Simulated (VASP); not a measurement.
# ScHg (Pm-3m) in VASP: a series of runs

The runs below take ScHg through single point, with r2SCAN.

All numbers are computed with VASP 6.6.1; they aren't measurements. Logs are shortened: lines on timing, memory, paths and dates and some standing lists are left out, and cuts for length are marked.

## Step 1: The cell of the first run

It takes space group Pm-3m (No. 221, cubic). Conventional cell: a = 3.427 Å, b = 3.427 Å, c = 3.427 Å, α = 90.00°, β = 90.00°, γ = 90.00°. Sc (site symmetry m-3m) has 8 Hg at 2.97 Å and 6 Sc at 3.43 Å within 3.9 Å. Within 3.9 Å of Hg (site symmetry m-3m) lie 8 Sc at 2.97 Å and 6 Hg at 3.43 Å.

## Step 2: Single point, r2SCAN (20.13 Å³/atom)

POSCAR

```
ScHg
1.0
    3.4272403802      0.0000000000      0.0000000000
    0.0000000000      3.4272403802      0.0000000000
    0.0000000000      0.0000000000      3.4272403802
Sc Hg
1 1
Direct
    0.5000000000      0.5000000000      0.5000000000
    0.0000000000      0.0000000000      0.0000000000
```

INCAR.step1

```
ALGO = Normal
EDIFF = 1E-4
ENCUT = 520
GGA = PE
ISMEAR = 0
LASPH = T
LCHARG = F
LREAL = F
LWAVE = T
NBANDS = 18
NELM = 100
PREC = Accurate
SIGMA = 0.1
```

INCAR.step2

```
ALGO = Normal
EDIFF = 1E-6
ENCUT = 520
ISIF = 2
ISMEAR = 0
ISTART = 1
LASPH = T
LCHARG = F
LMIXTAU = T
LREAL = F
LWAVE = F
METAGGA = R2SCAN
NBANDS = 18
NELM = 100
PREC = Accurate
SIGMA = 0.1
```

KPOINTS

```
k-points
0
Gamma
  12 12 12
```

Potentials or basis: VASP PAW PBE potentials, release 64 (Sc_sv, Hg).

Command:

```console
$ cat potpaw_PBE.64/Sc_sv/POTCAR potpaw_PBE.64/Hg/POTCAR > POTCAR
$ cp INCAR.step1 INCAR
$ mpirun -np 1 vasp_std > vasp.out
$ cp INCAR.step2 INCAR
$ mpirun -np 1 vasp_std > vasp.out
```

OUTCAR:

```text
EDIFF = 1E-6
   ENCUT = 520
   ISIF = 2
   ISMEAR = 0
   ISTART = 1
   LASPH = T
   LREAL = F
   METAGGA = R2SCAN
   NELM = 100
   PREC = Accurate

 ion  position               nearest neighbor table
   1  0.500  0.500  0.500-   2 2.97   2 2.97   2 2.97   2 2.97   2 2.97   2 2.97   2 2.97   2 2.97

   2  0.000  0.000  0.000-   1 2.97   1 2.97   1 2.97   1 2.97   1 2.97   1 2.97   1 2.97   1 2.97

  LATTYP: Found a simple cubic cell.
 ALAT       =     3.4272403802

  Lattice vectors:

 A1 = (   3.4272403802,   0.0000000000,   0.0000000000)
 A2 = (   0.0000000000,   3.4272403802,   0.0000000000)
 A3 = (   0.0000000000,   0.0000000000,   3.4272403802)

Analysis of symmetry for initial positions (statically):
=====================================================================
 Subroutine PRICEL returns:
 Original cell was already a primitive cell.

 Routine SETGRP: Setting up the symmetry group for a
 simple cubic supercell.

 Subroutine GETGRP returns: Found 48 space group operations
 (whereof 48 operations were pure point group operations)
 out of a pool of 48 trial point group operations.

The static configuration has the point symmetry O_h .

Analysis of symmetry for dynamics (positions and initial velocities):
=====================================================================
 Subroutine PRICEL returns:
 Original cell was already a primitive cell.

 Routine SETGRP: Setting up the symmetry group for a
 simple cubic supercell.

 Subroutine GETGRP returns: Found 48 space group operations
 (whereof 48 operations were pure point group operations)
 out of a pool of 48 trial point group operations.

The dynamic configuration has the point symmetry O_h .

 Subroutine INISYM returns: Found 48 space group operations
 (whereof 48 operations are pure point group operations),
 and found     1 'primitive' translations

----------------------------------------------------------------------------------------

                                     Primitive cell

  volume of cell :      40.2563

  direct lattice vectors                    reciprocal lattice vectors
     3.427240380  0.000000000  0.000000000     0.291779942  0.000000000  0.000000000
     0.000000000  3.427240380  0.000000000     0.000000000  0.291779942  0.000000000
     0.000000000  0.000000000  3.427240380     0.000000000  0.000000000  0.291779942

  length of vectors
     3.427240380  3.427240380  3.427240380     0.291779942  0.291779942  0.291779942

  position of ions in fractional coordinates (direct lattice)
     0.500000000  0.500000000  0.500000000
     0.000000000  0.000000000  0.000000000

  ion indices of the primitive-cell ions
   primitive index   ion index
                 1           1
                 2           2

----------------------------------------------------------------------------------------

 KPOINTS: k-points

Automatic generation of k-mesh.
 Grid dimensions read from file:
 generate k-points for:   12   12   12

 Generating k-lattice:

  Cartesian coordinates                     Fractional coordinates (reciprocal lattice)
     0.024314995  0.000000000  0.000000000     0.083333333  0.000000000  0.000000000
     0.000000000  0.024314995  0.000000000     0.000000000  0.083333333  0.000000000
     0.000000000  0.000000000  0.024314995     0.000000000  0.000000000  0.083333333

  Length of vectors
     0.024314995  0.024314995  0.024314995

  Shift w.r.t. Gamma in fractional coordinates (k-lattice)
     0.000000000  0.000000000  0.000000000

 Subroutine IBZKPT returns following result:
 ===========================================

 Found     84 irreducible k-points:

 Following reciprocal coordinates:
            Coordinates               Weight
  0.000000  0.000000  0.000000      1.000000
  0.083333  0.000000  0.000000      6.000000
  0.166667  0.000000  0.000000      6.000000
  0.250000  0.000000  0.000000      6.000000
  0.333333  0.000000  0.000000      6.000000
  0.416667  0.000000  0.000000      6.000000
[... 16 lines left out ...]
  0.333333  0.333333  0.000000     12.000000
[... 51 lines left out ...]
      6      -3.4537      2.00000
[... 10 lines left out ...]
     17      15.2491      0.00000
     18      15.2491      0.00000

 k-point     7 :       0.5000    0.0000    0.0000
  band No.  band energies     occupation
      1     -47.2264      2.00000
      2     -24.9912      2.00000
      3     -24.8305      2.00000
      4     -24.8305      2.00000
      5      -3.4846      2.00000
      6      -3.4165      2.00000
[... 10 lines left out ...]
     17      16.0671      0.00000
     18      16.1447      0.00000

 k-point     8 :       0.0833    0.0833    0.0000
  band No.  band energies     occupation
      1     -47.2368      2.00000
      2     -24.8508      2.00000
      3     -24.8485      2.00000
      4     -24.8388      2.00000
      5      -4.2120      2.00000
      6      -3.6621      2.00000
[... 10 lines left out ...]
     17      10.1368      0.00000
     18      10.9851      0.00000
[... 229 lines left out ...]
     17      10.0326      0.00000
     18      13.8434      0.00000

 k-point    20 :       0.3333    0.2500    0.0000
  band No.  band energies     occupation
      1     -47.2239      2.00000
      2     -24.9425      2.00000
      3     -24.9017      2.00000
      4     -24.8257      2.00000
      5      -3.5398      2.00000
      6      -3.3086      2.00000
[... 10 lines left out ...]
     17      10.4039      0.00000
     18      14.6271      0.00000

 k-point    21 :       0.4167    0.2500    0.0000
  band No.  band energies     occupation
      1     -47.2218      2.00000
      2     -24.9680      2.00000
      3     -24.8986      2.00000
      4     -24.8234      2.00000
      5      -3.5109      2.00000
      6      -3.3722      2.00000
[... 10 lines left out ...]
     17      10.9600      0.00000
     18      13.9556      0.00000

 k-point    22 :       0.5000    0.2500    0.0000
  band No.  band energies     occupation
      1     -47.2211      2.00000
      2     -24.9773      2.00000
      3     -24.8974      2.00000
      4     -24.8225      2.00000
      5      -3.4983      2.00000
      6      -3.3975      2.00000
[... 10 lines left out ...]
     17      11.2667      0.00000
     18      13.4809      0.00000

 k-point    23 :       0.3333    0.3333    0.0000
  band No.  band energies     occupation
      1     -47.2212      2.00000
      2     -24.9397      2.00000
      3     -24.9330      2.00000
      4     -24.8222      2.00000
      5      -3.5386      2.00000
      6      -3.4364      2.00000
[... 10 lines left out ...]
     17      10.0505      0.00000
     18      13.7446      0.00000

 k-point    24 :       0.4167    0.3333    0.0000
  band No.  band energies     occupation
      1     -47.2192      2.00000
      2     -24.9614      2.00000
      3     -24.9319      2.00000
      4     -24.8195      2.00000
      5      -3.5535      2.00000
      6      -3.5085      2.00000
[... 10 lines left out ...]
     17      10.1934      0.00000
     18      12.7982      0.00000

 [... further k-points ...]

------------------------ aborting loop because EDIFF is reached ----------------------------------------

  FORCE on cell =-STRESS in cart. coord.  units (eV):
  Direction    XX          YY          ZZ          XY          YZ          ZX
  --------------------------------------------------------------------------------------
  -------------------------------------------------------------------------------------
  Total        1.6703390      1.6703390      1.6703390      0.0000000     -0.0000000      0.0000000
  in kB       66.4785460     66.4785460     66.4785460      0.0000000     -0.0000000      0.0000000
  external PRESSURE =      66.4785460 kB  Pullay stress =       0.0000000 kB

 VOLUME and BASIS-vectors are now :
 -----------------------------------------------------------------------------
  energy-cutoff  :      520.00
  volume of cell :       40.26
      direct lattice vectors                 reciprocal lattice vectors
     3.427240380  0.000000000  0.000000000     0.291779942  0.000000000  0.000000000
     0.000000000  3.427240380  0.000000000     0.000000000  0.291779942  0.000000000
     0.000000000  0.000000000  3.427240380     0.000000000  0.000000000  0.291779942

 POSITION                                       TOTAL-FORCE (eV/Angst)
 -----------------------------------------------------------------------------------
      1.71362      1.71362      1.71362         0.000000      0.000000      0.000000
      0.00000      0.00000      0.00000         0.000000      0.000000      0.000000
 -----------------------------------------------------------------------------------
    total drift:                                0.000000      0.000000      0.000000

  FREE ENERGIE OF THE ION-ELECTRON SYSTEM (eV)
  ---------------------------------------------------
  free  energy   TOTEN  =       -61.6836717314 eV

  energy  without entropy=      -61.6782687287  energy(sigma->0) =      -61.68097023
```

Run time: 91 s. Hardware: 1 thread of Intel Xeon 6975P-C (Granite Rapids), shared host; peak memory 0.21 GiB.

Results:

```yaml
Free_energy: -61.6837 eV
Pressure: 6.6 GPa
Band_gap_on_the_k_mesh: zero (an odd number of electrons rules out a gap without spin polarisation)
```

Caveat: the cell stands under pressure; the PAW data sets were made with another functional, which shifts forces and pressure a little; spin-orbit coupling is left out, which moves the levels of the heavy elements.

## Step 3: Single point, r2SCAN (20.77 Å³/atom)

This run uses another cell than the first one, of 20.77 Å³/atom.

POSCAR

```
ScHg
1.0
    3.4633192460      0.0000000000      0.0000000000
    0.0000000000      3.4633192460      0.0000000000
    0.0000000000      0.0000000000      3.4633192460
Sc Hg
1 1
Direct
    0.5000000000      0.5000000000      0.5000000000
    0.0000000000      0.0000000000      0.0000000000
```

INCAR.step1

```
SYSTEM = ScHg
ALGO = Normal ; EDIFF = 1E-4
ENCUT = 520 ; GGA = PE
ISMEAR = 0 ; LASPH = .TRUE.
LCHARG = .FALSE. ; LREAL = .FALSE.
LWAVE = .TRUE. ; NBANDS = 18
NELM = 60 ; PREC = Accurate
SIGMA = 0.1
```

INCAR.step2

```
SYSTEM = ScHg
ALGO = Normal ; EDIFF = 1E-6
ENCUT = 520 ; ISIF = 2
ISMEAR = 0 ; ISTART = 1
LASPH = .TRUE. ; LCHARG = .FALSE.
LMIXTAU = .TRUE. ; LREAL = .FALSE.
LWAVE = .FALSE. ; METAGGA = R2SCAN
NBANDS = 18 ; NELM = 60
PREC = Accurate ; SIGMA = 0.1
```

KPOINTS

```
k-points
0
G
  12 12 12
  0 0 0
```

Potentials or basis: VASP PAW PBE potentials, release 64 (Sc_sv, Hg).

Command:

```console
$ cat potpaw_PBE.64/Sc_sv/POTCAR potpaw_PBE.64/Hg/POTCAR > POTCAR
$ cp INCAR.step1 INCAR
$ mpirun -np 1 vasp_std > vasp.out
$ cp INCAR.step2 INCAR
$ mpirun -np 1 vasp_std > vasp.out
```

Run time: 93 s. Hardware: 1 thread of Intel Xeon 6975P-C (Granite Rapids), shared host; peak memory 0.21 GiB.

The run converged. Its results:

```
Free energy            : -61.7235 eV
Pressure               : 3.2 GPa
Band gap on the k mesh : zero (an odd number of electrons rules out a gap without spin polarisation)
```

Levels at points of the mesh, in eV from the Fermi level:
| k point | band 9 | band 10 | band 11 | band 12 | band 13 | band 14 | band 15 | band 16 |
| --- | --- | --- | --- | --- | --- | --- | --- | --- |
| (0.00, 0.00, 0.00) | -7.67 | -7.67 | 0.40 | 0.40 | 2.58 | 2.58 | 2.58 | 5.12 |
| (0.50, 0.00, 0.00) | -7.58 | -5.48 | -4.18 | 0.04 | 0.80 | 0.80 | 2.37 | 3.35 |
| (0.50, 0.50, 0.00) | -7.14 | -4.39 | -1.26 | -1.26 | 0.69 | 2.15 | 2.15 | 3.12 |
| (0.50, 0.50, 0.50) | -7.12 | -2.04 | -2.04 | -2.04 | -0.94 | 3.18 | 3.18 | 5.81 |

Caveat: the cell stands under pressure; the PAW data sets were made with another functional, which shifts forces and pressure a little; spin-orbit coupling is left out, which moves the levels of the heavy elements.

## Step 4: Single point, r2SCAN (22.06 Å³/atom)

This run uses another cell than the first one, of 22.06 Å³/atom.

POSCAR

```
ScHg
1.0
    3.5333041470      0.0000000000      0.0000000000
    0.0000000000      3.5333041470      0.0000000000
    0.0000000000      0.0000000000      3.5333041470
Sc Hg
1 1
Direct
    0.5000000000      0.5000000000      0.5000000000
    0.0000000000      0.0000000000      0.0000000000
```

INCAR.step1

```
SYSTEM = ScHg
PREC = Accurate
ENCUT = 520
ISMEAR = 0
SIGMA = 0.1
LREAL = .False.
LASPH = .True.
NELM = 60
NBANDS = 18
GGA = PE
ALGO = Normal
EDIFF = 1E-4
LWAVE = .True.
LCHARG = .False.
```

INCAR.step2

```
SYSTEM = ScHg
PREC = Accurate
ENCUT = 520
EDIFF = 1E-7
ISMEAR = 0
SIGMA = 0.1
LREAL = .False.
LASPH = .True.
NELM = 60
ALGO = Normal
ISIF = 2
LWAVE = .False.
LCHARG = .False.
METAGGA = R2SCAN
LMIXTAU = .True.
NBANDS = 18
ISTART = 1
```

KPOINTS

```
regular mesh
0
Gamma
  12 12 12
  0 0 0
```

Command:

```console
$ cat potpaw_PBE.64/Sc_sv/POTCAR potpaw_PBE.64/Hg/POTCAR > POTCAR
$ cp INCAR.step1 INCAR
$ mpirun -np 1 vasp_std > vasp.out
$ cp INCAR.step2 INCAR
$ mpirun -np 1 vasp_std > vasp.out
```

It took 1.9 min on 1 thread of Intel Xeon 6975P-C (Granite Rapids), shared host; peak memory 0.21 GiB.

The run converged. Its results:

| Item | Value |
| --- | --- |
| Free energy | -61.7310 eV |
| Pressure | -2.1 GPa |
| Band gap on the k mesh | zero (an odd number of electrons rules out a gap without spin polarisation) |

Levels at points of the mesh, in eV from the Fermi level:
| k point | band 8 | band 9 | band 10 | band 11 | band 12 | band 13 | band 14 | band 15 | band 16 | band 17 |
| --- | --- | --- | --- | --- | --- | --- | --- | --- | --- | --- |
| (0.00, 0.00, 0.00) | -7.52 | -7.52 | -7.52 | 0.37 | 0.37 | 2.39 | 2.39 | 2.39 | 4.90 | 4.90 |
| (0.50, 0.00, 0.00) | -7.74 | -7.44 | -5.42 | -4.00 | 0.09 | 0.78 | 0.78 | 2.21 | 3.11 | 10.13 |
| (0.50, 0.50, 0.00) | -7.84 | -7.05 | -4.32 | -1.20 | -1.20 | 0.61 | 1.98 | 1.98 | 2.90 | 4.02 |
| (0.50, 0.50, 0.50) | -7.03 | -7.03 | -1.86 | -1.86 | -1.86 | -1.11 | 2.95 | 2.95 | 5.43 | 5.43 |

Caveat: the PAW data sets were made with another functional, which shifts forces and pressure a little; spin-orbit coupling is left out, which moves the levels of the heavy elements.

## Step 5: Single point, r2SCAN (22.70 Å³/atom)

This run uses another cell than the first one, of 22.70 Å³/atom.

POSCAR

```
ScHg
1.0
    3.5672803096      0.0000000000      0.0000000000
    0.0000000000      3.5672803096      0.0000000000
    0.0000000000      0.0000000000      3.5672803096
Sc Hg
1 1
Direct
    0.5000000000      0.5000000000      0.5000000000
    0.0000000000      0.0000000000      0.0000000000
```

INCAR.step1

```
  PREC = Accurate
  ENCUT = 520
  ISMEAR = 0
  SIGMA = 0.1
  LREAL = F
  LASPH = T
  NELM = 60
  NBANDS = 18
  GGA = PE
  ALGO = Normal
  EDIFF = 1E-4
  LWAVE = T
  LCHARG = F
```

INCAR.step2

```
  PREC = Accurate
  ENCUT = 520
  EDIFF = 1E-6
  ISMEAR = 0
  SIGMA = 0.1
  LREAL = F
  LASPH = T
  NELM = 60
  ALGO = Normal
  ISIF = 2
  LWAVE = F
  LCHARG = F
  METAGGA = R2SCAN
  LMIXTAU = T
  NBANDS = 18
  ISTART = 1
```

KPOINTS

```
Automatic mesh
0
Gamma
  12 12 12
```

Command:

```console
$ cat potpaw_PBE.64/Sc_sv/POTCAR potpaw_PBE.64/Hg/POTCAR > POTCAR
$ cp INCAR.step1 INCAR
$ mpirun -np 1 vasp_std > vasp.out
$ cp INCAR.step2 INCAR
$ mpirun -np 1 vasp_std > vasp.out
```

Run time: 86 s. Hardware: 1 thread of Intel Xeon 6975P-C (Granite Rapids), shared host; peak memory 0.21 GiB.

The run converged. Its results:

* Free energy: -61.7059 eV
* Pressure: -4.2 GPa
* Band gap on the k mesh: zero (an odd number of electrons rules out a gap without spin polarisation)

Levels at points of the mesh, in eV from the Fermi level:
```tsv
k point	band 9	band 10	band 11	band 12	band 13	band 14	band 15	band 16
(0.00, 0.00, 0.00)	-7.45	-7.45	0.35	0.35	2.31	2.31	2.31	4.80
(0.50, 0.00, 0.00)	-7.38	-5.39	-3.91	0.11	0.77	0.77	2.14	2.99
(0.50, 0.50, 0.00)	-7.01	-4.28	-1.16	-1.16	0.57	1.90	1.90	2.79
(0.50, 0.50, 0.50)	-6.99	-1.78	-1.78	-1.78	-1.19	2.85	2.85	5.26
```

Caveat: the cell stands under tension; the PAW data sets were made with another functional, which shifts forces and pressure a little; spin-orbit coupling is left out, which moves the levels of the heavy elements.

## Step 6: Single point, r2SCAN

This run uses another cell than the first one, of 21.07 Å³/atom.

POSCAR

```
ScHg
1.0
    3.4800000000      0.0000000000      0.0000000000
    0.0000000000      3.4800000000      0.0000000000
    0.0000000000      0.0000000000      3.4800000000
Sc Hg
1 1
Direct
    0.5000000000      0.5000000000      0.5000000000
    0.0000000000      0.0000000000      0.0000000000
```

INCAR.step1

```
  PREC = Accurate
  ENCUT = 550
  ISMEAR = 0
  SIGMA = 0.1
  LREAL = F
  LASPH = T
  NELM = 120
  NBANDS = 18
  GGA = PE
  ALGO = Normal
  EDIFF = 1E-5
  LWAVE = T
  LCHARG = F
  GGA_COMPAT = F
```

INCAR.step2

```
  PREC = Accurate
  ENCUT = 550
  EDIFF = 1E-6
  ISMEAR = 0
  SIGMA = 0.1
  LREAL = F
  LASPH = T
  NELM = 120
  ALGO = Normal
  ISIF = 2
  LWAVE = F
  LCHARG = T
  METAGGA = R2SCAN
  LMIXTAU = T
  LELF = T
  LVHAR = T
  NBANDS = 18
  ISTART = 1
  GGA_COMPAT = F
```

KPOINTS

```
Automatic mesh
0
Gamma
  6 6 6
```

Potentials or basis: VASP PAW PBE potentials, release 64 (Sc_sv, Hg).

Command:

```console
$ cat potpaw_PBE.64/Sc_sv/POTCAR potpaw_PBE.64/Hg/POTCAR > POTCAR
$ cp INCAR.step1 INCAR
$ mpirun -np 1 vasp_std > vasp.out
$ cp INCAR.step2 INCAR
$ mpirun -np 1 vasp_std > vasp.out
```

It took 81 s on 1 thread of Intel Xeon 8481C, shared host; peak memory 0.17 GiB.

Results (log left out):

| Item | Value |
| --- | --- |
| Free energy | -61.7531 eV |
| Pressure | 1.7 GPa |
| Band gap on the k mesh | zero (an odd number of electrons rules out a gap without spin polarisation) |

Levels at points of the mesh, in eV from the Fermi level:
| k point | band 10 | band 11 | band 12 | band 13 | band 14 | band 15 |
| --- | --- | --- | --- | --- | --- | --- |
| (0.00, 0.00, 0.00) | -7.74 | 0.28 | 0.28 | 2.47 | 2.47 | 2.47 |
| (0.50, 0.00, 0.00) | -5.57 | -4.24 | -0.05 | 0.73 | 0.73 | 2.27 |
| (0.50, 0.50, 0.00) | -4.47 | -1.34 | -1.34 | 0.56 | 2.04 | 2.04 |
| (0.50, 0.50, 0.50) | -2.07 | -2.07 | -2.07 | -1.08 | 3.03 | 3.03 |

Caveat: the PAW data sets were made with another functional, which shifts forces and pressure a little; spin-orbit coupling is left out, which moves the levels of the heavy elements.

## Step 7: Overview

```csv
cell,k mesh,cutoff (eV),gap on the mesh (eV),pressure (GPa)
"a = 3.427 Å, 2 atoms",12 × 12 × 12,520,none,6.6
"a = 3.463 Å, 2 atoms",12 × 12 × 12,520,none,3.2
"a = 3.533 Å, 2 atoms",12 × 12 × 12,520,none,-2.1
"a = 3.567 Å, 2 atoms",12 × 12 × 12,520,none,-4.2
"a = 3.480 Å, 2 atoms",6 × 6 × 6,550,none,1.7
```

Alike in all rows: task single point; level r2SCAN; potentials or basis VASP PAW PBE potentials, release 64 (Sc_sv, Hg); no spin polarisation; smearing gaussian 0.1 eV.

Caveats: the PAW data sets were made with another functional, which shifts forces and pressure a little; spin-orbit coupling is left out, which moves the levels of the heavy elements; the cell stands under pressure (at least some runs); the cell stands under tension (at least some runs).

Total energies depend on the potentials used, so only differences within one code and one set of settings carry meaning.
